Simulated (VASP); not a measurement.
## What goes wrong when the modes of AlP are computed with a bad input

Some phonon runs on AlP get a fault in the input on purpose. Which of them show, and how? The starting structure is a computed structure from the Materials Project.

Program: VASP 6.6.1. Level of theory: Kohn-Sham DFT with plane waves and PAW; LDA. Results are calculated unless marked as measured.

### Step 1. The structure

The structure is cubic, space group F-43m (No. 216). Conventional cell: a = 5.473 Å, b = 5.473 Å, c = 5.473 Å, α = 90.00°, β = 90.00°, γ = 90.00°. Nearest to P lie 4 Al at 2.37 Å. Nearest to Al lie 4 P at 2.37 Å. Farther neighbours are not listed.

Coordinates:

```xyz
2
Lattice="0.0000 2.7365 2.7365 2.7365 0.0000 2.7365 2.7365 2.7365 0.0000" Properties=species:S:1:pos:R:3 pbc="T T T"
P     1.3682    1.3682    1.3682
Al    0.0000    0.0000    0.0000
```

### Step 2. Reference modes

The cell comes from a relaxation at this level, not shown (40.14 Å³).

File INCAR:

```
SYSTEM = AlP
PREC = Accurate
ENCUT = 450
EDIFF = 1E-08
NELM = 100
ISMEAR = 0
SIGMA = 0.03
LREAL = .FALSE.
ALGO = Normal
GGA = CA
NBANDS = 10
LORBIT = 11
LWAVE = .FALSE.
LCHARG = .FALSE.
KPAR = 8
IBRION = 8
LEPSILON = .TRUE.
LPEAD = .TRUE.
ISIF = 2
```

File POSCAR:

```
AlP
1.0
    0.0000000000      2.7174794121      2.7174794121
    2.7174794121      0.0000000000      2.7174794121
    2.7174794121      2.7174794121      0.0000000000
P Al
1 1
Direct
    0.2500000000      0.2500000000      0.2500000000
    0.0000000000      0.0000000000      0.0000000000
```

File KPOINTS:

```
Automatic mesh
0
Gamma
10 10 10
0 0 0
```

PAW data sets: P and Al (LDA family, release 64).

Run with:

```sh
$ mpirun -np 8 vasp_std
```

What it wrote:

```text
[banner, memory and clock lines left out]
running    8 mpi-ranks, on    1 nodes
 distrk:  each k-point on    1 cores,    8 groups
 distr:  one band on    1 cores,    1 groups

 POSCAR found type information on POSCAR P Al
 POSCAR found :  2 types and       2 ions
|                                                                             |
|           W    W    AA    RRRRR   N    N  II  N    N   GGGG   !!!           |
|           W    W   A  A   R    R  NN   N  II  NN   N  G    G  !!!           |
|           W    W  A    A  R    R  N N  N  II  N N  N  G       !!!           |
|           W WW W  AAAAAA  RRRRR   N  N N  II  N  N N  G  GGG   !            |
|           WW  WW  A    A  R   R   N   NN  II  N   NN  G    G                |
|           W    W  A    A  R    R  N    N  II  N    N   GGGG   !!!           |
|                                                                             |
|     For optimal performance we recommend to set                             |
|       NCORE = 2 up to number-of-cores-per-socket                            |
|     NCORE specifies how many cores store one orbital (NPAR=cpu/NCORE).      |
|     This setting can greatly improve the performance of VASP for DFT.       |
|     The default, NCORE=1 might be grossly inefficient on modern             |
|     multi-core architectures or massively parallel machines. Do your        |
|     Unfortunately you need to use the default for GW and RPA                |
|     calculations (for HF NCORE is supported but not extensively tested      |
|     yet).                                                                   |
|                                                                             |

 LDA part: xc-table for (Slater(with rela. corr.)+CA(PZ))
 , standard interpolation
 POSCAR, INCAR and KPOINTS ok, starting setup
 FFT: planning ... GRIDC
 FFT: planning ... GRID_SOFT
 FFT: planning ... GRID
 WAVECAR not read
 entering main loop
       N       E                     dE             d eps       ncg     rms          rms(c)
DAV:   1     0.937011397117E+01    0.93701E+01   -0.29383E+03   948   0.542E+02
DAV:   2    -0.111406754648E+02   -0.20511E+02   -0.19594E+02  1296   0.885E+01
DAV:   3    -0.118455897473E+02   -0.70491E+00   -0.70411E+00  1228   0.168E+01
DAV:   4    -0.118499351088E+02   -0.43454E-02   -0.43451E-02  1170   0.154E+00
DAV:   5    -0.118499884844E+02   -0.53376E-04   -0.53375E-04  1178   0.156E-01    0.470E+00
DAV:   6    -0.114840545879E+02    0.36593E+00   -0.72987E-01  1068   0.336E+00    0.293E+00
DAV:   7    -0.114184210583E+02    0.65634E-01   -0.23239E-01  1172   0.204E+00    0.146E+00
DAV:   8    -0.114133603075E+02    0.50608E-02   -0.17855E-02  1000   0.660E-01    0.187E-01
DAV:   9    -0.114131971932E+02    0.16311E-03   -0.11871E-03  1034   0.185E-01    0.578E-02
DAV:  10    -0.114132104866E+02   -0.13293E-04   -0.41976E-05  1102   0.365E-02    0.177E-02
DAV:  11    -0.114132125754E+02   -0.20888E-05   -0.45477E-06  1130   0.123E-02    0.131E-02
DAV:  12    -0.114132123408E+02    0.23458E-06   -0.15228E-06  1034   0.532E-03    0.233E-03
DAV:  13    -0.114132123326E+02    0.82329E-08   -0.56013E-08  1060   0.137E-03
   1 F= -.11413212E+02 E0= -.11413212E+02  d E =-.114444E-12
 Linear response reoptimize wavefunctions to high precision
DAV:   1    -0.114132123315E+02    0.10670E-08   -0.37073E-09  1036   0.326E-04
DAV:   2    -0.114132123315E+02    0.10743E-10   -0.36177E-11   538   0.454E-05
 Linear response to external field (no local field effect), progress :
  Direction:   1
       N       E                     dE             d eps       ncg     rms          rms(c)
RMM:   1    -0.106813293848E+01   -0.10681E+01   -0.45019E+00   550   0.361E+00
RMM:   2    -0.110620164675E+01   -0.38069E-01   -0.16035E-02   564   0.734E-01
RMM:   3    -0.110639803743E+01   -0.19639E-03   -0.26796E-04   564   0.826E-02
RMM:   4    -0.110640010305E+01   -0.20656E-05   -0.42000E-06   564   0.120E-02
RMM:   5    -0.110640014266E+01   -0.39616E-07   -0.72753E-08   563   0.158E-03
RMM:   6    -0.110640014415E+01   -0.14871E-08   -0.71409E-10   490   0.255E-04
 change of polarisation eV/A/(eV/A) component  1 :     2.213     1.191     0.219
 dielectric tensor                  component  1 :    10.977     5.368     0.989
 Linear response to external field (no local field effect), progress :
  Direction:   2
       N       E                     dE             d eps       ncg     rms          rms(c)
RMM:   1    -0.109154807040E+01   -0.10915E+01   -0.45830E+00   550   0.362E+00
RMM:   2    -0.113032928665E+01   -0.38781E-01   -0.17001E-02   564   0.744E-01
RMM:   3    -0.113053183267E+01   -0.20255E-03   -0.27871E-04   564   0.843E-02
RMM:   4    -0.113053388749E+01   -0.20548E-05   -0.43131E-06   564   0.121E-02
RMM:   5    -0.113053393046E+01   -0.42973E-07   -0.75460E-08   563   0.161E-03
RMM:   6    -0.113053393193E+01   -0.14683E-08   -0.56571E-10   488   0.258E-04
 change of polarisation eV/A/(eV/A) component  2 :     1.191     2.261    -0.258
 dielectric tensor                  component  2 :     5.368    11.194    -1.164
 Linear response to external field (no local field effect), progress :
  Direction:   3
       N       E                     dE             d eps       ncg     rms          rms(c)
RMM:   1    -0.451330228785E+00   -0.45133E+00   -0.16579E+00   530   0.269E+00
[...]
RMM:   2    -0.899774789012E+00   -0.29238E-01   -0.13342E-02  2052   0.668E-01    0.145E+00
RMM:   3    -0.840013016427E+00    0.59762E-01   -0.42404E-02  5237   0.895E-01    0.743E-01
RMM:   4    -0.855354383690E+00   -0.15341E-01   -0.26103E-02  6873   0.736E-01    0.200E-01
RMM:   5    -0.869356341572E+00   -0.14002E-01   -0.10274E-03  5542   0.195E-01    0.502E-02
RMM:   6    -0.869582090987E+00   -0.22575E-03   -0.26054E-05  7010   0.324E-02    0.293E-02
RMM:   7    -0.870023373770E+00   -0.44128E-03   -0.28186E-06  6576   0.993E-03    0.166E-03
RMM:   8    -0.870053526959E+00   -0.30153E-04   -0.22763E-07  6566   0.230E-03    0.395E-04
RMM:   9    -0.870057852251E+00   -0.43253E-05   -0.26345E-08  6827   0.649E-04    0.320E-04
RMM:  10    -0.870058652743E+00   -0.80049E-06    0.91486E-08  6604   0.127E-04    0.107E-04
RMM:  11    -0.870058487827E+00    0.16492E-06    0.57225E-08  5764   0.511E-05    0.747E-06
 change of polarisation eV/A/(eV/A) component  1 :     1.623     0.447     0.271
 dielectric tensor                  component  1 :     8.319     2.016     1.223
 Linear response to external field, progress :
  Direction:   2
       N       E                     dE             d eps       ncg     rms          rms(c)
RMM:   1    -0.870558929991E+00   -0.87056E+00   -0.35832E+00  1947   0.330E+00
RMM:   2    -0.899774935968E+00   -0.29216E-01   -0.13335E-02  2052   0.667E-01    0.145E+00
RMM:   3    -0.840012873127E+00    0.59762E-01   -0.42377E-02  5240   0.895E-01    0.743E-01
RMM:   4    -0.855354153126E+00   -0.15341E-01   -0.26083E-02  6869   0.735E-01    0.200E-01
RMM:   5    -0.869356100983E+00   -0.14002E-01   -0.10270E-03  5538   0.195E-01    0.502E-02
RMM:   6    -0.869582210172E+00   -0.22611E-03   -0.25933E-05  7014   0.324E-02    0.293E-02
RMM:   7    -0.870023666753E+00   -0.44146E-03   -0.28036E-06  6573   0.993E-03    0.166E-03
RMM:   8    -0.870053798137E+00   -0.30131E-04   -0.22839E-07  6560   0.230E-03    0.395E-04
RMM:   9    -0.870058109751E+00   -0.43116E-05   -0.43051E-08  6810   0.648E-04    0.320E-04
RMM:  10    -0.870058916546E+00   -0.80679E-06    0.15776E-09  6607   0.127E-04    0.106E-04
RMM:  11    -0.870058751552E+00    0.16499E-06    0.31139E-08  5750   0.504E-05    0.775E-06
 change of polarisation eV/A/(eV/A) component  2 :     0.381     1.623     0.281
 dielectric tensor                  component  2 :     1.716     8.319     1.265
 Linear response to external field, progress :
  Direction:   3
       N       E                     dE             d eps       ncg     rms          rms(c)
RMM:   1    -0.870538908768E+00   -0.87054E+00   -0.35830E+00  1945   0.330E+00
RMM:   2    -0.899774760610E+00   -0.29236E-01   -0.13341E-02  2052   0.668E-01    0.145E+00
RMM:   3    -0.840012823961E+00    0.59762E-01   -0.42374E-02  5237   0.895E-01    0.743E-01
RMM:   4    -0.855354160852E+00   -0.15341E-01   -0.26082E-02  6868   0.735E-01    0.200E-01
RMM:   5    -0.869355869829E+00   -0.14002E-01   -0.10269E-03  5543   0.195E-01    0.502E-02
RMM:   6    -0.869582302495E+00   -0.22643E-03   -0.25957E-05  7013   0.324E-02    0.293E-02
RMM:   7    -0.870023701183E+00   -0.44140E-03   -0.28003E-06  6575   0.993E-03    0.166E-03
RMM:   8    -0.870053801898E+00   -0.30101E-04   -0.22052E-07  6570   0.230E-03    0.395E-04
RMM:   9    -0.870058113864E+00   -0.43120E-05   -0.90066E-09  6823   0.649E-04    0.320E-04
RMM:  10    -0.870058920331E+00   -0.80647E-06    0.18792E-07  6606   0.127E-04    0.106E-04
RMM:  11    -0.870058754272E+00    0.16606E-06    0.22246E-08  5757   0.509E-05    0.778E-06
 change of polarisation eV/A/(eV/A) component  3 :     0.313     0.405     1.623
 dielectric tensor                  component  3 :     1.413     1.828     8.319
 Linear response DOF=           2
 Linear response progress:
  Degree of freedom:   1/  2
       N       E                     dE             d eps       ncg     rms          rms(c)
RMM:   1    -0.501400603075E-01   -0.50140E-01    0.39698E-02  7971   0.148E+00
RMM:   2    -0.489866744184E-01    0.11534E-02   -0.78254E-04  5308   0.214E-01    0.115E-01
RMM:   3    -0.492656271430E-01   -0.27895E-03   -0.11118E-04  5464   0.586E-02    0.610E-02
RMM:   4    -0.497214348221E-01   -0.45581E-03   -0.85121E-05  5458   0.446E-02    0.141E-02
RMM:   5    -0.497154348298E-01    0.60000E-05   -0.77399E-07  5682   0.136E-02    0.603E-03
RMM:   6    -0.497165966311E-01   -0.11618E-05    0.32828E-07  5853   0.184E-03    0.523E-03
RMM:   7    -0.497201825877E-01   -0.35860E-05    0.20615E-08  5697   0.108E-03    0.809E-04
RMM:   8    -0.497193796616E-01    0.80293E-06    0.73427E-08  5912   0.204E-04    0.142E-04
RMM:   9    -0.497190773229E-01    0.30234E-06    0.38391E-08  5784   0.724E-05    0.155E-05
RMM:  10    -0.497191011730E-01   -0.23850E-07    0.20711E-08  6145   0.146E-05    0.101E-05
RMM:  11    -0.497191232403E-01   -0.22067E-07    0.23614E-08  5894   0.701E-06    0.133E-06
RMM:  12    -0.497191179582E-01    0.52821E-08    0.51850E-08  4321   0.424E-06    0.321E-07
 first order change of Fermi-energy   0.21276E-03
 force on displaced ion       1 direction 1 : -10.286  -0.000  -0.000
 Born effective charge ion    1 direction 1 :  -2.214   0.000   0.000
 Linear response progress:
  Degree of freedom:   2/  2
       N       E                     dE             d eps       ncg     rms          rms(c)
RMM:   1    -0.709324937011E-02   -0.70932E-02   -0.60917E-04  8088   0.570E-01
RMM:   2    -0.593258814125E-02    0.11607E-02   -0.41963E-04  5326   0.134E-01    0.685E-02
RMM:   3    -0.587073576507E-02    0.61852E-04   -0.17025E-05  5623   0.293E-02    0.403E-02
RMM:   4    -0.586582197913E-02    0.49138E-05   -0.88285E-06  5449   0.268E-02    0.614E-03
RMM:   5    -0.585779638713E-02    0.80256E-05   -0.26346E-06  5714   0.626E-03    0.914E-04
RMM:   6    -0.585576653170E-02    0.20299E-05    0.36325E-07  5798   0.106E-03    0.401E-04
RMM:   7    -0.585426393235E-02    0.15026E-05    0.47428E-07  5810   0.379E-04    0.759E-05
RMM:   8    -0.585431018565E-02   -0.46253E-07   -0.35957E-08  5882   0.737E-05    0.295E-05
RMM:   9    -0.585429748865E-02    0.12697E-07    0.27219E-08  5966   0.241E-05    0.288E-06
RMM:  10    -0.585429567093E-02    0.18177E-08    0.13821E-08  6074   0.538E-06    0.144E-06
 first order change of Fermi-energy   0.16276E-04
 force on displaced ion       2 direction 1 : -10.284   0.000   0.000
 Born effective charge ion    2 direction 1 :   2.212   0.000   0.000
 Born effective charges drift removed
 Linear response finished
```

Run time: 27 s. Hardware: 8 MPI ranks of Intel Xeon 6975P-C (Granite Rapids), shared host; peak memory 2.7 GiB.

The logs omit lines about the potential files and the build; timing stands in the text.

From OUTCAR (step 2):

```text
ion  position               nearest neighbor table
   1  0.250  0.250  0.250-   2 2.35   2 2.35   2 2.35   2 2.35
   2  0.000  0.000  0.000-   1 2.35   1 2.35   1 2.35   1 2.35

  LATTYP: Found a face centered cubic cell.
 ALAT       =     5.4349588242

 Subroutine GETGRP returns: Found 24 space group operations
 (whereof 24 operations were pure point group operations)

The static configuration has the point symmetry T_d .

 Found     47 irreducible k-points:

   k-points           NKPTS =     47   k-points in BZ     NKDIM =     47   number of bands    NBANDS=     10

   dimension x,y,z NGX =    28 NGY =   28 NGZ =   28
   dimension x,y,z NGXF=    56 NGYF=   56 NGZF=   56

   ENCUT  =  450.0 eV  33.07 Ry    5.75 a.u.   6.65  6.65  6.65*2*pi/ulx,y,z

   NELECT =       8.0000    total number of electrons

 k-points in reciprocal lattice and weights: Automatic mesh
   0.00000000  0.00000000  0.00000000       0.001
   0.10000000  0.00000000  0.00000000       0.008
   0.20000000  0.00000000  0.00000000       0.008
   0.30000000  0.00000000  0.00000000       0.008
   0.40000000  0.00000000  0.00000000       0.008
   0.50000000  0.00000000  0.00000000       0.004
   0.10000000  0.10000000  0.00000000       0.006
   0.20000000  0.10000000  0.00000000       0.024
   0.30000000  0.10000000  0.00000000       0.024
[...]
-0.30000000  0.40000000  0.20000000       0.024
  -0.30000000  0.50000000  0.20000000       0.012

 average (electrostatic) potential at core
       1 -83.6273       2 -73.1273

  Total       -0.0007886     -0.0007886     -0.0007886      0.0000000      0.0000000      0.0000000
  in kB       -0.0314816     -0.0314816     -0.0314816      0.0000000      0.0000000      0.0000000
  external PRESSURE =      -0.0314816 kB  Pullay stress =       0.0000000 kB

  energy-cutoff  :      450.00
  volume of cell :       40.14
      direct lattice vectors                 reciprocal lattice vectors
     0.000000000  2.717479412  2.717479412    -0.183994034  0.183994034  0.183994034
     2.717479412  0.000000000  2.717479412     0.183994034 -0.183994034  0.183994034
     2.717479412  2.717479412  0.000000000     0.183994034  0.183994034 -0.183994034

 POSITION                                       TOTAL-FORCE (eV/Angst)
 -----------------------------------------------------------------------------------
      1.35874      1.35874      1.35874         0.000000     -0.000000      0.000000
      0.00000      0.00000      0.00000        -0.000000      0.000000     -0.000000
 -----------------------------------------------------------------------------------
    total drift:                               -0.000000     -0.000000      0.000000

 MACROSCOPIC STATIC DIELECTRIC TENSOR (including local field effects in DFT)
 ------------------------------------------------------
           8.319495     0.000000     0.000000
           0.000000     8.319495     0.000000
           0.000000    -0.000000     8.319495
 ------------------------------------------------------

 PIEZOELECTRIC TENSOR (including local field effects)  for field in x, y, z        (C/m^2)
          XX          YY          ZZ          XY          YZ          ZX
  --------------------------------------------------------------------------------
  x     0.00000     0.00000     0.00000     0.00000    -0.67669    -0.00000
  y     0.00000    -0.00000    -0.00000     0.00000     0.00000    -0.67669
  z     0.00000     0.00000    -0.00000    -0.67669     0.00000     0.00000

 BORN EFFECTIVE CHARGES (including local field effects) (in |e|, cummulative output)
 ---------------------------------------------------------------------------------
 ion    1
    1    -2.21201     0.00000     0.00000
    2    -0.00000    -2.21201     0.00000
    3    -0.00000     0.00000    -2.21201
 ion    2
    1     2.21201     0.00000    -0.00000
    2     0.00000     2.21201    -0.00000
    3     0.00000    -0.00000     2.21201

 Eigenvectors and eigenvalues of the dynamical matrix
 ----------------------------------------------------

   1 f  =   13.203029 THz    82.957079 2PiTHz  440.405649 cm-1    54.603317 meV
             X         Y         Z           dx          dy          dz
      1.358740  1.358740  1.358740     0.682352   -0.000000   -0.000000
      0.000000  0.000000  0.000000    -0.731024   -0.000000    0.000000

   2 f  =   13.203029 THz    82.957079 2PiTHz  440.405649 cm-1    54.603317 meV
             X         Y         Z           dx          dy          dz
      1.358740  1.358740  1.358740     0.000000    0.682352    0.000000
      0.000000  0.000000  0.000000     0.000000   -0.731024    0.000000

   3 f  =   13.203029 THz    82.957079 2PiTHz  440.405649 cm-1    54.603317 meV
             X         Y         Z           dx          dy          dz
      1.358740  1.358740  1.358740     0.000000    0.000000   -0.682352
      0.000000  0.000000  0.000000     0.000000    0.000000    0.731024

   4 f/i=    0.000709 THz     0.004456 2PiTHz    0.023657 cm-1     0.002933 meV
             X         Y         Z           dx          dy          dz
      1.358740  1.358740  1.358740    -0.370918   -0.508814    0.371381
      0.000000  0.000000  0.000000    -0.346222   -0.474937    0.346654

   5 f/i=    0.000709 THz     0.004456 2PiTHz    0.023657 cm-1     0.002933 meV
             X         Y         Z           dx          dy          dz
      1.358740  1.358740  1.358740    -0.623557    0.235405   -0.300260
      0.000000  0.000000  0.000000    -0.582041    0.219732   -0.280269

   6 f/i=    0.000709 THz     0.004456 2PiTHz    0.023657 cm-1     0.002933 meV
             X         Y         Z           dx          dy          dz
      1.358740  1.358740  1.358740    -0.089398    0.469136    0.553458
      0.000000  0.000000  0.000000    -0.083446    0.437901    0.516609

 MACROSCOPIC STATIC DIELECTRIC TENSOR IONIC CONTRIBUTION
 ------------------------------------------------------
           2.144860     0.000000     0.000000
           0.000000     2.144860    -0.000000
           0.000000    -0.000000     2.144860
 ------------------------------------------------------

 ELASTIC MODULI CONTR FROM IONIC RELAXATION (kBar)
 Direction    XX          YY          ZZ          XY          YZ          ZX
 --------------------------------------------------------------------------------
 XX          -0.0000      0.0000     -0.0000     -0.0000      0.0000     -0.0000
 YY           0.0000     -0.0000     -0.0000     -0.0000     -0.0000      0.0000
 ZZ          -0.0000     -0.0000     -0.0000      0.0000     -0.0000     -0.0000
 XY          -0.0000     -0.0000      0.0000   -275.9376      0.0000      0.0000
 YZ           0.0000     -0.0000     -0.0000      0.0000   -275.9376      0.0000
 ZX          -0.0000      0.0000     -0.0000      0.0000      0.0000   -275.9376
 --------------------------------------------------------------------------------

 PIEZOELECTRIC TENSOR IONIC CONTR  for field in x, y, z        (C/m^2)
          XX          YY          ZZ          XY          YZ          ZX
  --------------------------------------------------------------------------------
  x    -0.00000     0.00000     0.00000    -0.00000     0.72390     0.00000
  y     0.00000    -0.00000     0.00000    -0.00000     0.00000     0.72390
  z     0.00000     0.00000    -0.00000     0.72390     0.00000    -0.00000
```

Energies printed during the response cycles are not total energies of the cell.

Reference: the zone-centre mode is T2 440.4 cm⁻¹.

(Continued in part 2 of 2.)

[Lines on the potential files, build, host, timing and source positions are cut from VASP's logs without a mark.]

[Logs are printed without paths, hosts, clocks, repeated set-up lines and the standing remarks that a program may print on its own settings, such as how far it seeks lower states.]

[Hosts, paths, dates, database ids (printed as entryN), source tags and the programs' standing remarks are cut or masked in the printed files.]
